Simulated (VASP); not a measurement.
# RbGdO2 (R-3m) in VASP: notebook

Runs on RbGdO2. Level: PBEsol. Tasks: single point.

Program: VASP 6.6.1. These are calculated values, not measurements. Logs are shortened: lines on timing, memory, paths and dates and some standing lists are left out, and cuts for length are marked.

## (1) The cell of the first run

Symmetry: R-3m, No. 166, trigonal system. The conventional cell has a = 3.209 Å, b = 3.209 Å, c = 17.710 Å, α = 90.00°, β = 90.00°, γ = 120.00°. Within 3.6 Å of Rb (site symmetry -3m) lie 6 O at 2.73 Å and 6 Rb at 3.21 Å and 6 Gd at 3.49 Å. Gd (site symmetry -3m) has 6 O at 2.08 Å within 2.8 Å. O (site symmetry 3m) has 3 Gd at 2.08 Å and 3 O at 2.65 Å and 3 Rb at 2.73 Å within 2.8 Å.

## (2) Single point, PBEsol, collinear spin, ferromagnetic start (13.16 Å³/atom)

The input, INCAR:

```
SYSTEM = RbGdO2
PREC = Accurate
ENCUT = 520
EDIFF = 1E-7
ISMEAR = -1
SIGMA = 0.08
LREAL = .FALSE.
LASPH = .TRUE.
NELM = 150
ALGO = Normal
ISIF = 2
LWAVE = .FALSE.
LCHARG = .FALSE.
ISPIN = 2
MAGMOM = 0 7 0 0
LORBIT = 11
LMAXMIX = 6
GGA = PS
NBANDS = 32
```

The input, KPOINTS:

```
Automatic mesh
0
G
  9 9 9
  0 0 0
```

The input, POSCAR:

```
RbGdO2
1.0
    1.6045903970      0.9264106976      5.9033972140
   -1.6045903970      0.9264106976      5.9033972140
    0.0000000000     -1.8528213953      5.9033972140
Rb Gd O
1 1 2
Direct
    0.0000000000      0.0000000000      0.0000000000
    0.5000000000      0.5000000000      0.5000000000
    0.2200000000      0.2200000000      0.2200000000
    0.7800000000      0.7800000000      0.7800000000
```

Potentials or basis: VASP PAW PBE potentials, release 64 (Rb_sv, Gd, O).

Run with:

```bash
cat potpaw_PBE.64/Rb_sv/POTCAR potpaw_PBE.64/Gd/POTCAR potpaw_PBE.64/O/POTCAR > POTCAR
mpirun -np 1 vasp_std > vasp.out
```

OUTCAR:

```text
SYSTEM = RbGdO2
   PREC = Accurate
   ENCUT = 520
   EDIFF = 1E-7
   ISMEAR = -1
   LREAL = .FALSE.
   LASPH = .TRUE.
   NELM = 150
   ISIF = 2
   ISPIN = 2
   LORBIT = 11
   GGA = PS

 ion  position               nearest neighbor table
   1  0.000  0.000  0.000-   4 2.73   3 2.73   4 2.73   4 2.73   3 2.73   3 2.73   2 3.49   2 3.49
                             2 3.49   2 3.49   2 3.49   2 3.49
   2  0.500  0.500  0.500-   3 2.08   4 2.08   3 2.08   3 2.08   4 2.08   4 2.08   1 3.49   1 3.49
                             1 3.49   1 3.49   1 3.49   1 3.49
   3  0.220  0.220  0.220-   2 2.08   2 2.08   2 2.08   1 2.73   1 2.73   1 2.73
   4  0.780  0.780  0.780-   2 2.08   2 2.08   2 2.08   1 2.73   1 2.73   1 2.73

  LATTYP: Found a trigonal (rhomboedric) cell.
 ALAT       =     6.1873294553
 COS(alpha) =     0.8654908308

  Lattice vectors:

 A1 = (   1.6045903970,   0.9264106976,   5.9033972140)
 A2 = (  -1.6045903970,   0.9264106976,   5.9033972140)
 A3 = (   0.0000000000,  -1.8528213953,   5.9033972140)

Analysis of symmetry for initial positions (statically):
=====================================================================
 Subroutine PRICEL returns:
 Original cell was already a primitive cell.

 Routine SETGRP: Setting up the symmetry group for a
 trigonal (rhombohedral) supercell.

 Subroutine GETGRP returns: Found 12 space group operations
 (whereof 12 operations were pure point group operations)
 out of a pool of 12 trial point group operations.

The static configuration has the point symmetry D_3d.

Analysis of symmetry for dynamics (positions and initial velocities):
=====================================================================
 Subroutine PRICEL returns:
 Original cell was already a primitive cell.

 Routine SETGRP: Setting up the symmetry group for a
 trigonal (rhombohedral) supercell.

 Subroutine GETGRP returns: Found 12 space group operations
 (whereof 12 operations were pure point group operations)
 out of a pool of 12 trial point group operations.

The dynamic configuration has the point symmetry D_3d.

Analysis of structural, dynamic, and magnetic symmetry:
=====================================================================
 Subroutine PRICEL returns:
 Original cell was already a primitive cell.

 Routine SETGRP: Setting up the symmetry group for a
 trigonal (rhombohedral) supercell.

 Subroutine GETGRP returns: Found 12 space group operations
 (whereof 12 operations were pure point group operations)
 out of a pool of 12 trial point group operations.

The overall configuration has the point symmetry D_3d.

 Subroutine INISYM returns: Found 12 space group operations
 (whereof 12 operations are pure point group operations),
 and found     1 'primitive' translations

[... 133 lines left out ...]
 NGX is ok and might be reduce to    48
   NGX = 23   NGY = 23   NGZ = 23

 number of electron      39.0000005 magnetization       6.9999946

 Free energy of the ion-electron system (eV)
  ---------------------------------------------------
  ext. energy  EPLUGINS =         0.00000000
  ---------------------------------------------------
  free energy    TOTEN  =       -31.44056427 eV

  energy without entropy =      -31.44050963  energy(sigma->0) =      -31.44053695

 E-fermi :   5.4665     XC(G=0): -11.8452

 val. band max:        4.9257270416   @ k =   0.0000   0.0000   0.0000
 cond. band min:       5.9446454808   @ k =  -0.4444  -0.4444   0.1111
 fundamental gap:      1.0189184392
 Fermi energy:         5.4665263332

 spin component 1

 k-point     1 :       0.0000    0.0000    0.0000
  band No.  band energies     occupation
      1     -37.6599      1.00000
      2     -23.2343      1.00000
      3     -17.2894      1.00000
      4     -14.6432      1.00000
      5     -14.6432      1.00000
      6     -13.3474      1.00000
[... 805 lines left out ...]
     30      15.1368      0.00000
     31      15.3192      0.00000

 [... further k-points ...]

 spin component 2

 k-point     1 :       0.0000    0.0000    0.0000
  band No.  band energies     occupation
      1     -34.7497      1.00000
      2     -23.2181      1.00000
      3     -16.2150      1.00000
      4     -13.1280      1.00000
      5     -12.5146      1.00000
      6     -12.5146      1.00000
[... 805 lines left out ...]
     30      15.7054      0.00000
     31      15.8842      0.00000

 [... further k-points ...]

 [bands above 31 left out]

------------------------ aborting loop because EDIFF is reached ----------------------------------------

  FORCE on cell =-STRESS in cart. coord.  units (eV):
  Direction    XX          YY          ZZ          XY          YZ          ZX
  --------------------------------------------------------------------------------------
  -------------------------------------------------------------------------------------
  Total       21.4966102     21.4966102     14.9399392      0.0000000     -0.0000000      0.0000000
  in kB      654.1232081    654.1232081    454.6093945      0.0000000     -0.0000000      0.0000000
  external PRESSURE =     587.6186036 kB  Pullay stress =       0.0000000 kB

 VOLUME and BASIS-vectors are now :
 -----------------------------------------------------------------------------
  energy-cutoff  :      520.00
  volume of cell :       52.65
      direct lattice vectors                 reciprocal lattice vectors
     1.604590397  0.926410698  5.903397214     0.311606003  0.179905810  0.056464663
    -1.604590397  0.926410698  5.903397214    -0.311606003  0.179905810  0.056464663
     0.000000000 -1.852821395  5.903397214     0.000000000 -0.359811619  0.056464663

 POSITION                                       TOTAL-FORCE (eV/Angst)
 -----------------------------------------------------------------------------------
      0.00000      0.00000      0.00000        -0.000000     -0.000000      0.000000
      0.00000     -0.00000      8.85510         0.000000     -0.000000      0.000000
      0.00000     -0.00000      3.89624        -0.000000     -0.000000      4.837419
      0.00000     -0.00000     13.81395        -0.000000      0.000000     -4.837419
 -----------------------------------------------------------------------------------
    total drift:                                0.000000      0.000000      0.000000

  FREE ENERGIE OF THE ION-ELECTRON SYSTEM (eV)
  ---------------------------------------------------
  free  energy   TOTEN  =       -31.4405642671 eV

  energy  without entropy=      -31.4405096296  energy(sigma->0) =      -31.44053695

 total charge

# of ion       s       p       d       f       tot
--------------------------------------------------
    1        1.954   5.354   0.091   0.000   7.400
    2        2.061   5.763   0.773   7.133  15.730
    3        1.581   3.557   0.000   0.000   5.138
    4        1.581   3.557   0.000   0.000   5.138
--------------------------------------------------
tot          7.178  18.231   0.864   7.133  33.406

 magnetization (x)

# of ion       s       p       d       f       tot
--------------------------------------------------
    1        0.001   0.003   0.009   0.000   0.013
    2       -0.001  -0.059   0.048   6.716   6.704
    3       -0.001   0.010   0.000   0.000   0.009
    4       -0.001   0.010   0.000   0.000   0.009
--------------------------------------------------
tot         -0.002  -0.036   0.057   6.716   6.734
```

OSZICAR:

```text
N       E                     dE             d eps       ncg     rms          rms(c)
DAV:   1     0.295146393935E+03    0.29515E+03   -0.15985E+04 16520   0.605E+03
DAV:   2     0.174961962045E+01   -0.29340E+03   -0.25729E+03 16840   0.699E+02
DAV:   3    -0.320103660035E+02   -0.33760E+02   -0.33207E+02 17944   0.150E+02
DAV:   4    -0.353053780029E+02   -0.32950E+01   -0.32773E+01 20696   0.319E+01
[... 15 lines left out ...]
DAV:  20    -0.314405651326E+02    0.63457E-06   -0.20149E-06 20096   0.423E-02    0.383E-01
DAV:  21    -0.314405643069E+02    0.82565E-06   -0.19310E-06 17624   0.553E-02    0.266E-01
DAV:  22    -0.314405640976E+02    0.20935E-06   -0.56352E-06 17432   0.759E-02    0.831E-02
DAV:  23    -0.314405641827E+02   -0.85147E-07   -0.11611E-06 17352   0.166E-02    0.413E-02
DAV:  24    -0.314405642671E+02   -0.84361E-07   -0.20761E-07  9824   0.173E-02
   1 F= -.31440564E+02 E0= -.31440537E+02  d E =-.546375E-04  mag=     7.0000
```

stdout:

```text
POSCAR found type information on POSCAR RbGdO
 POSCAR found :  3 types and       4 ions
 scaLAPACK will be used
 -----------------------------------------------------------------------------
|                                                                             |
|                                                                             |
|     You enforced a specific xc type in the INCAR file but a different       |
|     I HOPE YOU KNOW WHAT YOU ARE DOING!                                     |
|                                                                             |
 -----------------------------------------------------------------------------

 LDA part: xc-table for (Slater+PW92), standard interpolation
 POSCAR, INCAR and KPOINTS ok, starting setup
 FFT: planning ... GRIDC
 FFT: planning ... GRID_SOFT
 FFT: planning ... GRID
 WAVECAR not read
 entering main loop
```

Wall time 16 min (1 thread of Intel Xeon 6975P-C (Granite Rapids), shared host); peak memory 0.57 GiB.

Results:

```
Free energy                                           : -31.4406 eV
Pressure                                              : 58.8 GPa
Largest force                                         : 4.837 eV/Å
Band gap on the k mesh                                : 1.02 eV (least direct gap 1.31 eV)
Net moment                                            : 7.00 μB per cell
Site moments                                          : Rb +0.01; Gd +6.70; O +0.01 μB
Valence electrons inside the program's atomic spheres : Rb 7.40; Gd 15.73; O 5.14
```

Forces on the atoms (eV/Å):
```
Rb   0.000  0.000  0.000
Gd   0.000  0.000  0.000
O    0.000  0.000  4.837
O    0.000  0.000 -4.837
```

Stress tensor (GPa, compression positive):
```
65.41  0.00  0.00
 0.00 65.41  0.00
 0.00  0.00 45.46
```

Caveat: the stress differs along the axes, from 45 to 65 GPa; the PAW data sets were made with another functional, which shifts forces and pressure a little; spin-orbit coupling is left out, which moves the levels of the heavy elements; a cell with one magnetic atom can't hold antiferromagnetic order, which such compounds often take; semilocal functionals describe open f shells poorly, which spoils levels, moments and volumes. The state reached can hang on the start; a lower one may exist.

## (3) Single point, PBEsol, collinear spin, ferromagnetic start (14.23 Å³/atom)

This run uses another cell than the first one, of 14.23 Å³/atom.

The input, INCAR:

```
SYSTEM = RbGdO2
PREC     = Accurate       ! precision mode
ENCUT    = 520            ! plane-wave cutoff, eV
EDIFF    = 1E-7           ! SCF threshold, eV
ISMEAR   = -1             ! smearing method
SIGMA    = 0.08           ! smearing width, eV
LREAL    = .False.        ! projectors in reciprocal space
LASPH    = .True.         ! aspherical terms in the spheres
NELM     = 150            ! most SCF steps
ALGO     = Normal         ! electronic algorithm
ISIF     = 2              ! what is computed and relaxed
LWAVE    = .False.        ! write WAVECAR
LCHARG   = .False.        ! write CHGCAR
ISPIN    = 2              ! spin polarisation
MAGMOM   = 0 7 0 0        ! initial moments
LORBIT   = 11             ! projections on sites
LMAXMIX  = 6              ! l up to which the mixer works
GGA      = PS             ! functional
NBANDS   = 32             ! bands
```

The input, KPOINTS:

```
regular mesh
0
Gamma
  9 9 9
  0 0 0
```

The input, POSCAR:

```
RbGdO2
1.0
    1.6468357182      0.9508010452      6.0588206242
   -1.6468357182      0.9508010452      6.0588206242
    0.0000000000     -1.9016020904      6.0588206242
Rb Gd O
1 1 2
Direct
    0.0000000000      0.0000000000      0.0000000000
    0.5000000000      0.5000000000      0.5000000000
    0.2200000000      0.2200000000      0.2200000000
    0.7800000000      0.7800000000      0.7800000000
```

Potentials or basis: VASP PAW PBE potentials, release 64 (Rb_sv, Gd, O).

Run with:

```bash
cat potpaw_PBE.64/Rb_sv/POTCAR potpaw_PBE.64/Gd/POTCAR potpaw_PBE.64/O/POTCAR > POTCAR
mpirun -np 1 vasp_std > vasp.out
```

Wall time 18 min (1 thread of Intel Xeon 6975P-C (Granite Rapids), shared host); peak memory 0.59 GiB.

It converged, with:

```yaml
Free_energy: -32.7105 eV
Pressure: 37.4 GPa
Largest_force: 3.686 eV/Å
Band_gap_on_the_k_mesh: 1.52 eV (least direct gap 1.80 eV)
Net_moment: 7.00 μB per cell
Site_moments: Rb +0.01; Gd +6.72; O +0.01 μB
Valence_electrons_inside_the_program's_atomic_spheres: Rb 7.38; Gd 15.57; O 5.09
```

Forces on the atoms (eV/Å):
```
Rb   0.000  0.000  0.000
Gd   0.000  0.000  0.000
O    0.000  0.000  3.686
O    0.000  0.000 -3.686
```

Stress tensor (GPa, compression positive):
```
41.68  0.00  0.00
 0.00 41.68  0.00
 0.00  0.00 28.90
```

Levels at points of the mesh, in eV from the valence-band top:
Spin up:
| k point | band 20 | band 21 | band 22 | band 23 | band 24 | band 25 | band 26 | band 27 |
| --- | --- | --- | --- | --- | --- | --- | --- | --- |
| (0.00, 0.00, 0.00) | -1.34 | -0.20 | 0.00 | 0.00 | 2.45 | 4.21 | 4.92 | 4.92 |
Spin down:
```tsv
k point	band 12	band 13	band 14	band 15	band 16	band 17	band 18	band 19	band 20	band 21
(0.00, 0.00, 0.00)	-4.57	-4.57	-2.35	-1.93	-1.93	2.54	3.27	3.66	3.66	3.98
```

Caveat: the stress differs along the axes, from 29 to 42 GPa; the PAW data sets were made with another functional, which shifts forces and pressure a little; spin-orbit coupling is left out, which moves the levels of the heavy elements; a cell with one magnetic atom can't hold antiferromagnetic order, which such compounds often take; semilocal functionals describe open f shells poorly, which spoils levels, moments and volumes.
